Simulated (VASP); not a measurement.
# Cs3GaCl6 (I4/m) in VASP: notebook

One crystal, Cs3GaCl6, is run at these levels: PBEsol; tasks: single point.

All numbers are computed with VASP 6.6.1; they aren't measurements. Logs are shortened: lines on timing, memory, paths and dates and some standing lists are left out, and cuts for length are marked.

## 1. Starting point

It takes space group I4/m (No. 87, tetragonal). Conventional cell: a = 7.823 Å, b = 7.823 Å, c = 11.064 Å, α = 90.00°, β = 90.00°, γ = 90.00°. Around Cs (site symmetry -4) lie 8 Cl at 3.52 to 3.93 Å. Cs (site symmetry 4/m) is surrounded by 6 Cl at 3.18 to 3.30 Å. Around Ga (site symmetry 4/m) lie 6 Cl at 2.35 to 2.39 Å. Cl (site symmetry 4) has 1 Ga at 2.35 Å as nearest neighbours. Cl (site symmetry m) has 1 Ga at 2.39 Å as nearest neighbours.

The cell comes from a database or a generator and needn't be the stable form of this composition.

## 2. Single point, PBEsol

File INCAR:

```
SYSTEM = Cs3GaCl6
PREC = Accurate
ENCUT = 520
EDIFF = 1E-6
ISMEAR = 0
SIGMA = 0.05
LREAL = .False.
LASPH = .True.
NELM = 100
ALGO = Normal
ISIF = 2
LWAVE = .False.
LCHARG = .False.
GGA = PS
NBANDS = 52
```

File KPOINTS:

```
regular mesh
0
Gamma
  4 4 4
  0 0 0
```

File POSCAR:

```
Cs3GaCl6
1.0
    0.0000000000      5.5319423093      5.5319423093
    5.5319423093      0.0000000000      5.5319423093
    5.5319423093      5.5319423093      0.0000000000
Cs Ga Cl
3 1 6
Direct
    0.7500000000      0.7500000000      0.7500000000
    0.2500000000      0.2500000000      0.2500000000
    0.5000000000      0.5000000000      0.5000000000
    0.0000000000      0.0000000000      0.0000000000
    0.7872884486      0.2127115514      0.2127115514
    0.2658676873      0.1495514227      0.8504485773
    0.2127115514      0.7872884486      0.7872884486
    0.1495514227      0.7341323127      0.2658676873
    0.8504485773      0.2658676873      0.7341323127
    0.7341323127      0.8504485773      0.1495514227
```

Potentials or basis: VASP PAW PBE potentials, release 64 (Cs_sv, Ga_d, Cl).

Started as:

```console
cat potpaw_PBE.64/Cs_sv/POTCAR potpaw_PBE.64/Ga_d/POTCAR potpaw_PBE.64/Cl/POTCAR > POTCAR
mpirun -np 1 vasp_std > vasp.out
```

OUTCAR:

```text
SYSTEM = Cs3GaCl6
   PREC = Accurate
   ENCUT = 520
   EDIFF = 1E-6
   ISMEAR = 0
   LREAL = .False.
   LASPH = .True.
   NELM = 100
   ISIF = 2
   GGA = PS

 ion  position               nearest neighbor table
   1  0.750  0.750  0.750-
   2  0.250  0.250  0.250-
   3  0.500  0.500  0.500-
   4  0.000  0.000  0.000-   5 2.35   7 2.35   6 2.39   8 2.39   9 2.39  10 2.39
   5  0.787  0.213  0.213-   4 2.35
   6  0.266  0.150  0.850-   4 2.39
   7  0.213  0.787  0.787-   4 2.35
   8  0.150  0.734  0.266-   4 2.39
   9  0.850  0.266  0.734-   4 2.39
  10  0.734  0.850  0.150-   4 2.39

  LATTYP: Found a face centered cubic cell.
 ALAT       =    11.0638846186

  Lattice vectors:

 A1 = (   0.0000000000,   5.5319423093,   5.5319423093)
 A2 = (   5.5319423093,   0.0000000000,   5.5319423093)
 A3 = (   5.5319423093,   5.5319423093,   0.0000000000)

Analysis of symmetry for initial positions (statically):
=====================================================================
 Subroutine PRICEL returns:
 Original cell was already a primitive cell.

 Routine SETGRP: Setting up the symmetry group for a
 face centered cubic supercell.

 Subroutine GETGRP returns: Found  8 space group operations
 (whereof  8 operations were pure point group operations)
 out of a pool of 48 trial point group operations.

The static configuration has the point symmetry C_4h.

Analysis of symmetry for dynamics (positions and initial velocities):
=====================================================================
 Subroutine PRICEL returns:
 Original cell was already a primitive cell.

 Routine SETGRP: Setting up the symmetry group for a
 face centered cubic supercell.

 Subroutine GETGRP returns: Found  8 space group operations
 (whereof  8 operations were pure point group operations)
 out of a pool of 48 trial point group operations.

The dynamic configuration has the point symmetry C_4h.

 Subroutine INISYM returns: Found  8 space group operations
 (whereof  8 operations are pure point group operations),
 and found     1 'primitive' translations

----------------------------------------------------------------------------------------

                                     Primitive cell

  volume of cell :     338.5813

  direct lattice vectors                    reciprocal lattice vectors
     0.000000000  5.531942309  5.531942309    -0.090384167  0.090384167  0.090384167
     5.531942309  0.000000000  5.531942309     0.090384167 -0.090384167  0.090384167
     5.531942309  5.531942309  0.000000000     0.090384167  0.090384167 -0.090384167

  length of vectors
     7.823347840  7.823347840  7.823347840     0.156549970  0.156549970  0.156549970

  position of ions in fractional coordinates (direct lattice)
     0.750000000  0.750000000  0.750000000
     0.250000000  0.250000000  0.250000000
     0.500000000  0.500000000  0.500000000
     0.000000000  0.000000000  0.000000000
     0.787288449  0.212711551  0.212711551
     0.265867687  0.149551423  0.850448577
     0.212711551  0.787288449  0.787288449
     0.149551423  0.734132313  0.265867687
     0.850448577  0.265867687  0.734132313
     0.734132313  0.850448577  0.149551423

  ion indices of the primitive-cell ions
   primitive index   ion index
                 1           1
                 2           2
                 3           3
                 4           4
                 5           5
                 6           6
                 7           7
                 8           8
                 9           9
                10          10

----------------------------------------------------------------------------------------

 KPOINTS: regular mesh

Automatic generation of k-mesh.
 Grid dimensions read from file:
 generate k-points for:    4    4    4

 Generating k-lattice:

  Cartesian coordinates                     Fractional coordinates (reciprocal lattice)
    -0.022596042  0.022596042  0.022596042     0.250000000  0.000000000  0.000000000
     0.022596042 -0.022596042  0.022596042     0.000000000  0.250000000  0.000000000
     0.022596042  0.022596042 -0.022596042     0.000000000  0.000000000  0.250000000

  Length of vectors
     0.039137493  0.039137493  0.039137493

  Shift w.r.t. Gamma in fractional coordinates (k-lattice)
     0.000000000  0.000000000  0.000000000

 Subroutine IBZKPT returns following result:
 ===========================================

 Found     14 irreducible k-points:

 Following reciprocal coordinates:
            Coordinates               Weight
  0.000000  0.000000  0.000000      1.000000
  0.250000  0.000000  0.000000      8.000000
  0.500000  0.000000  0.000000      4.000000
  0.250000  0.250000  0.000000      4.000000
  0.000000  0.250000  0.250000      2.000000
  0.500000  0.250000  0.000000      8.000000
  0.000000  0.500000  0.250000      8.000000
  0.250000  0.250000 -0.250000      8.000000
 -0.250000  0.250000  0.000000      8.000000
  0.000000 -0.250000  0.250000      4.000000
  0.500000  0.500000  0.000000      2.000000
  0.000000  0.500000  0.500000      1.000000
 -0.250000  0.500000  0.250000      4.000000
  0.500000  0.250000 -0.250000      2.000000
   k-points           NKPTS =     14   k-points in BZ     NKDIM =     14   number of bands    NBANDS=     52
   number of dos      NEDOS =    301   number of ions     NIONS =     10
   total plane-waves  NPLWV = 216000
   dimension x,y,z NGX =    60 NGY =   60 NGZ =   60
   dimension x,y,z NGXF=   120 NGYF=  120 NGZF=  120
   ions per type =               3   1   6
   NGX,Y,Z   is equivalent  to a cutoff of  12.75, 12.75, 12.75 a.u.
   NGXF,Y,Z  is equivalent  to a cutoff of  25.50, 25.50, 25.50 a.u.
 SYSTEM =  Cs3GaCl6
   PREC   = accura    normal or accurate (medium, high low for compatibility)
   ISTART =      0    job   : 0-new  1-cont  2-samecut
   ICHARG =      2    charge: 1-file 2-atom 10-const
   ISPIN  =      1    spin polarized calculation?
   LNONCOLLINEAR =      F non collinear calculations
   LSORBIT =      F    spin-orbit coupling
   LASPH  =      T    aspherical Exc in radial PAW
   ENCUT  =  520.0 eV  38.22 Ry    6.18 a.u.  14.55 14.55 14.55*2*pi/ulx,y,z
   NELM   =    100;   NELMIN=  2; NELMDL= -5     # of ELM steps
   EDIFF  = 0.1E-05   stopping-criterion for ELM
   LREAL  =      F    real-space projection
   EDIFFG = 0.1E-04   stopping-criterion for IOM
   NSW    =      0    number of steps for IOM
   IBRION =     -1    ionic relax: 0-MD 1-quasi-New 2-CG
   NFREE  =      0    steps in history (QN), initial steepest desc. (CG)
   ISIF   =      2    stress and relaxation
   ISYM   =      2    0-nonsym 1-usesym 2-fastsym
   POTIM  = 0.5000    time-step for ionic-motion
   TEBEG  =    0.0;   TEEND  =   0.0 temperature during run
   PSTRESS=    0.0 pullay stress
   NELECT =      82.0000    total number of electrons
   NUPDOWN=      -1.0000    fix difference up-down
   EMIN   =  10.00;   EMAX   =-10.00  energy-range for DOS
   EFERMI =   0.00;   METHOD = LEGACY
   ISMEAR =     0;   SIGMA  =   0.05  broadening in eV -4-tet -1-fermi 0-gaus
   EFERMI_NEDOS =   21; number of points for ismear=-14 and -15
   IALGO  =     38    algorithm
   IMIX   =      4    mixing-type and parameters
     AMIX     =   0.40;   BMIX     =  1.00
     AMIX_MAG =   1.60;   BMIX_MAG =  1.00
  volume/ion in A,a.u.               =      33.86       228.49
  Fermi-wavevector in a.u.,A,eV,Ry     =   1.020450  1.928371 14.167999  1.041319
  Thomas-Fermi vector in A             =   2.154020
   LORBIT       =      0    0 simple, 1 ext, 2 COOP (PROOUT), +10 PAW based schemes
   GGA     = PS    functional components
   LHFCALC =     F    Hartree Fock is set to
   AEXX    =    0.0000 exact exchange contribution
   IVDW    =     0    specifies the selected vdW correction
   LEPSILON=     F    determine dielectric tensor
   LRPA    =     F    only Hartree local field effects (RPA)
 non-spin polarized calculation
 Gauss-broadening in eV      SIGMA  =   0.05
  energy-cutoff  :      520.00
  volume of cell :      338.58
 maximum number of plane-waves:      9185
 NGX is ok and might be reduce to    60
   NGX = 29   NGY = 29   NGZ = 29

 number of electron      82.0000007 magnetization

 Free energy of the ion-electron system (eV)
  ---------------------------------------------------
  ext. energy  EPLUGINS =         0.00000000
  ---------------------------------------------------
  free energy    TOTEN  =       -34.69361895 eV

  energy without entropy =      -34.69361895  energy(sigma->0) =      -34.69361895

 E-fermi :  -0.3678     XC(G=0):  -7.9922

 val. band max:       -0.6545041447   @ k =   0.5000   0.0000   0.0000
 cond. band min:       3.0344405414   @ k =   0.0000   0.0000   0.0000
 fundamental gap:      3.6889446860
 Fermi energy:        -0.3678204428

 k-point     1 :       0.0000    0.0000    0.0000
  band No.  band energies     occupation
      1     -19.9177      2.00000
      2     -19.9052      2.00000
      3     -19.7729      2.00000
      4     -14.3227      2.00000
      5     -14.2480      2.00000
      6     -14.1505      2.00000
[... 44 lines left out ...]
     51       6.2354      0.00000
     52       6.8405      0.00000

 k-point     2 :       0.2500    0.0000    0.0000
  band No.  band energies     occupation
      1     -19.9149      2.00000
      2     -19.9064      2.00000
      3     -19.7741      2.00000
      4     -14.3279      2.00000
      5     -14.2481      2.00000
      6     -14.1601      2.00000
[... 44 lines left out ...]
     51       6.6168      0.00000
     52       7.2060      0.00000
[... 603 lines left out ...]
     51       6.8887      0.00000
     52       7.2489      0.00000

 k-point    14 :       0.5000    0.2500   -0.2500
  band No.  band energies     occupation
      1     -19.9092      2.00000
      2     -19.9092      2.00000
      3     -19.7764      2.00000
      4     -14.3340      2.00000
      5     -14.2427      2.00000
      6     -14.1563      2.00000
[... 44 lines left out ...]
     51       6.9790      0.00000
     52       7.2112      0.00000

------------------------ aborting loop because EDIFF is reached ----------------------------------------

  FORCE on cell =-STRESS in cart. coord.  units (eV):
  Direction    XX          YY          ZZ          XY          YZ          ZX
  --------------------------------------------------------------------------------------
  -------------------------------------------------------------------------------------
  Total        1.0851558     -0.8159254     -0.8159254      0.0000000     -0.0000001     -0.0000000
  in kB        5.1349918     -3.8609848     -3.8609848      0.0000000     -0.0000006     -0.0000000
  external PRESSURE =      -0.8623259 kB  Pullay stress =       0.0000000 kB

 VOLUME and BASIS-vectors are now :
 -----------------------------------------------------------------------------
  energy-cutoff  :      520.00
  volume of cell :      338.58
      direct lattice vectors                 reciprocal lattice vectors
     0.000000000  5.531942309  5.531942309    -0.090384167  0.090384167  0.090384167
     5.531942309  0.000000000  5.531942309     0.090384167 -0.090384167  0.090384167
     5.531942309  5.531942309  0.000000000     0.090384167  0.090384167 -0.090384167

 POSITION                                       TOTAL-FORCE (eV/Angst)
 -----------------------------------------------------------------------------------
      8.29791      8.29791      8.29791         0.000000      0.000000     -0.000000
      2.76597      2.76597      2.76597         0.000000      0.000000      0.000000
      5.53194      5.53194      5.53194         0.000000      0.000000      0.000000
      0.00000      0.00000      0.00000         0.000000      0.000000      0.000000
      2.35342      5.53194      5.53194        -0.007737      0.000000      0.000000
      5.53194      6.17540      2.29807         0.000000      0.000973     -0.003617
      8.71047      5.53194      5.53194         0.007737      0.000000      0.000000
      5.53194      2.29807      4.88849         0.000000     -0.003617     -0.000973
      5.53194      8.76581      6.17540         0.000000      0.003617      0.000973
      5.53194      4.88849      8.76581         0.000000     -0.000973      0.003617
 -----------------------------------------------------------------------------------
    total drift:                                0.000000     -0.000000      0.000000

  FREE ENERGIE OF THE ION-ELECTRON SYSTEM (eV)
  ---------------------------------------------------
  free  energy   TOTEN  =       -34.6936189485 eV

  energy  without entropy=      -34.6936189485  energy(sigma->0) =      -34.69361895
```

It took 3.6 min on 1 thread of Intel Xeon Platinum 8488C (Sapphire Rapids), shared host; peak memory 0.62 GiB.

Results:

```
Free energy            : -34.6936 eV
Pressure               : -0.1 GPa
Largest force          : 0.008 eV/Å
Band gap on the k mesh : 3.69 eV, indirect (least direct gap 3.76 eV)
```

Forces on the atoms (eV/Å):
```
Cs   0.000  0.000  0.000
Cs   0.000  0.000  0.000
Cs   0.000  0.000  0.000
Ga   0.000  0.000  0.000
Cl  -0.008  0.000  0.000
Cl   0.000  0.001 -0.004
Cl   0.008  0.000  0.000
Cl   0.000 -0.004 -0.001
Cl   0.000  0.004  0.001
Cl   0.000 -0.001  0.004
```

Caveat: the PAW data sets were made with another functional, which shifts forces and pressure a little; spin-orbit coupling is left out, which moves the levels of the heavy elements.

## 3. Single point, PBEsol

File INCAR:

```
  ALGO = Normal
  EDIFF = 1E-6
  ENCUT = 520
  GGA = PS
  ISIF = 2
  ISMEAR = 0
  LASPH = T
  LCHARG = F
  LREAL = F
  LWAVE = F
  NBANDS = 52
  NELM = 100
  PREC = Accurate
  SIGMA = 0.05
```

File KPOINTS:

```
k-points
0
Gamma
  4 4 4
```

File POSCAR:

```
Cs3GaCl6
1.0
    0.0000000000      5.5319423093      5.5319423093
    5.5319423093      0.0000000000      5.5319423093
    5.5319423093      5.5319423093      0.0000000000
Cs Ga Cl
3 1 6
Direct
    0.7499999581      0.7499999581      0.7499999581
    0.2499999860      0.2499999860      0.2499999860
    0.4999999720      0.4999999720      0.4999999720
    0.0000000000      0.0000000000      0.0000000000
    0.7872883983      0.2127115458      0.2127115458
    0.1495519934      0.2658673785      0.7341325655
    0.2127115458      0.7872883983      0.7872883983
    0.2658674689      0.8504480410      0.1495519031
    0.7341326559      0.1495519031      0.8504480410
    0.8504481314      0.7341325655      0.2658673785
```

Potentials or basis: VASP PAW PBE potentials, release 64 (Cs_sv, Ga_d, Cl).

Started as:

```console
cat potpaw_PBE.64/Cs_sv/POTCAR potpaw_PBE.64/Ga_d/POTCAR potpaw_PBE.64/Cl/POTCAR > POTCAR
mpirun -np 1 vasp_std > vasp.out
```

It took 3.5 min on 1 thread of Intel Xeon Platinum 8488C (Sapphire Rapids), shared host; peak memory 0.58 GiB.

Results (log left out):

```
Free energy            : -34.6936 eV
Pressure               : -0.1 GPa
Largest force          : 0.008 eV/Å
Band gap on the k mesh : 3.69 eV, indirect (least direct gap 3.76 eV)
```

Forces on the atoms (eV/Å):
```
Cs   0.000  0.000  0.000
Cs   0.000  0.000  0.000
Cs   0.000  0.000  0.000
Ga   0.000  0.000  0.000
Cl  -0.008  0.000  0.000
Cl   0.000 -0.001 -0.004
Cl   0.008  0.000  0.000
Cl   0.000 -0.004  0.001
Cl   0.000  0.004 -0.001
Cl   0.000  0.001  0.004
```

Stress tensor (GPa, compression positive):
```
 0.51  0.00  0.00
 0.00 -0.39  0.00
 0.00  0.00 -0.39
```

Levels at points of the mesh, in eV from the valence-band top:
```
           k point  band 38  band 39  band 40  band 41  band 42  band 43  band 44  band 45
(0.00, 0.00, 0.00)    -0.38    -0.20    -0.07    -0.07     3.69     5.37     6.12     6.48
(0.50, 0.00, 0.00)    -0.47    -0.15    -0.13     0.00     4.31     6.10     6.40     6.46
(0.50, 0.50, 0.00)    -0.48    -0.26    -0.12    -0.04     3.78     6.34     6.61     6.70
(0.00, 0.50, 0.50)    -0.40    -0.29    -0.29    -0.07     3.91     6.34     6.63     6.80
```

Caveat: the PAW data sets were made with another functional, which shifts forces and pressure a little; spin-orbit coupling is left out, which moves the levels of the heavy elements. A k mesh can miss the band edges.

## 4. Single point, PBEsol

File INCAR:

```
SYSTEM = Cs3GaCl6
PREC = Accurate
ENCUT = 520
EDIFF = 1E-6
ISMEAR = 0
SIGMA = 0.05
LREAL = .False.
LASPH = .True.
NELM = 100
ALGO = Normal
ISIF = 2
LWAVE = .False.
LCHARG = .False.
GGA = PS
NBANDS = 52
```

File KPOINTS:

```
Automatic mesh
0
Gamma
  4 4 4
  0 0 0
```

File POSCAR:

```
Cs3GaCl6
1.0
    0.0000000000      5.5319423093      5.5319423093
    5.5319423093      0.0000000000      5.5319423093
    5.5319423093      5.5319423093      0.0000000000
Cs Ga Cl
3 1 6
Direct
    0.7499999581      0.7499999581      0.7499999581
    0.2499999860      0.2499999860      0.2499999860
    0.4999999720      0.4999999720      0.4999999720
    0.0000000000      0.0000000000      0.0000000000
    0.7868013180      0.2131986261      0.2131986261
    0.1722522483      0.2501471314      0.7498528126
    0.2131986261      0.7868013180      0.7868013180
    0.2501472218      0.8277477862      0.1722521579
    0.7498529030      0.1722521579      0.8277477862
    0.8277478766      0.7498528126      0.2501471314
```

Started as:

```console
cat potpaw_PBE.64/Cs_sv/POTCAR potpaw_PBE.64/Ga_d/POTCAR potpaw_PBE.64/Cl/POTCAR > POTCAR
mpirun -np 1 vasp_std > vasp.out
```

It took 3.4 min on 1 thread of Intel Xeon Platinum 8488C (Sapphire Rapids), shared host; peak memory 0.58 GiB.

Results (log left out):

```yaml
Free_energy: -34.6646 eV
Pressure: -0.1 GPa
Largest_force: 0.055 eV/Å
Band_gap_on_the_k_mesh: 3.74 eV, indirect (least direct gap 3.75 eV)
```

Forces on the atoms (eV/Å):
```
Cs   0.000  0.000  0.000
Cs   0.000  0.000  0.000
Cs   0.000  0.000  0.000
Ga   0.000  0.000  0.000
Cl  -0.017  0.000  0.000
Cl   0.000 -0.054 -0.012
Cl   0.017  0.000  0.000
Cl   0.000 -0.012  0.054
Cl   0.000  0.012 -0.054
Cl   0.000  0.054  0.012
```

Stress tensor (GPa, compression positive):
```
 0.18  0.00  0.00
 0.00 -0.21  0.00
 0.00  0.00 -0.21
```

Levels at points of the mesh, in eV from the valence-band top:
| k point | band 37 | band 38 | band 39 | band 40 | band 41 | band 42 | band 43 | band 44 | band 45 | band 46 |
| --- | --- | --- | --- | --- | --- | --- | --- | --- | --- | --- |
| (0.00, 0.00, 0.00) | -0.39 | -0.39 | -0.08 | -0.01 | -0.01 | 3.74 | 5.34 | 6.11 | 6.44 | 6.45 |
| (0.50, 0.00, 0.00) | -0.47 | -0.44 | -0.12 | -0.09 | -0.03 | 4.43 | 6.14 | 6.38 | 6.55 | 6.62 |
| (0.50, 0.50, 0.00) | -0.47 | -0.46 | -0.27 | -0.20 | 0.00 | 3.86 | 6.38 | 6.54 | 6.84 | 7.09 |
| (0.00, 0.50, 0.50) | -0.43 | -0.43 | -0.28 | -0.28 | -0.01 | 3.93 | 6.41 | 6.61 | 6.81 | 7.03 |

Caveat: the PAW data sets were made with another functional, which shifts forces and pressure a little; spin-orbit coupling is left out, which moves the levels of the heavy elements. A k mesh can miss the band edges.

[end of part 1 of 2]
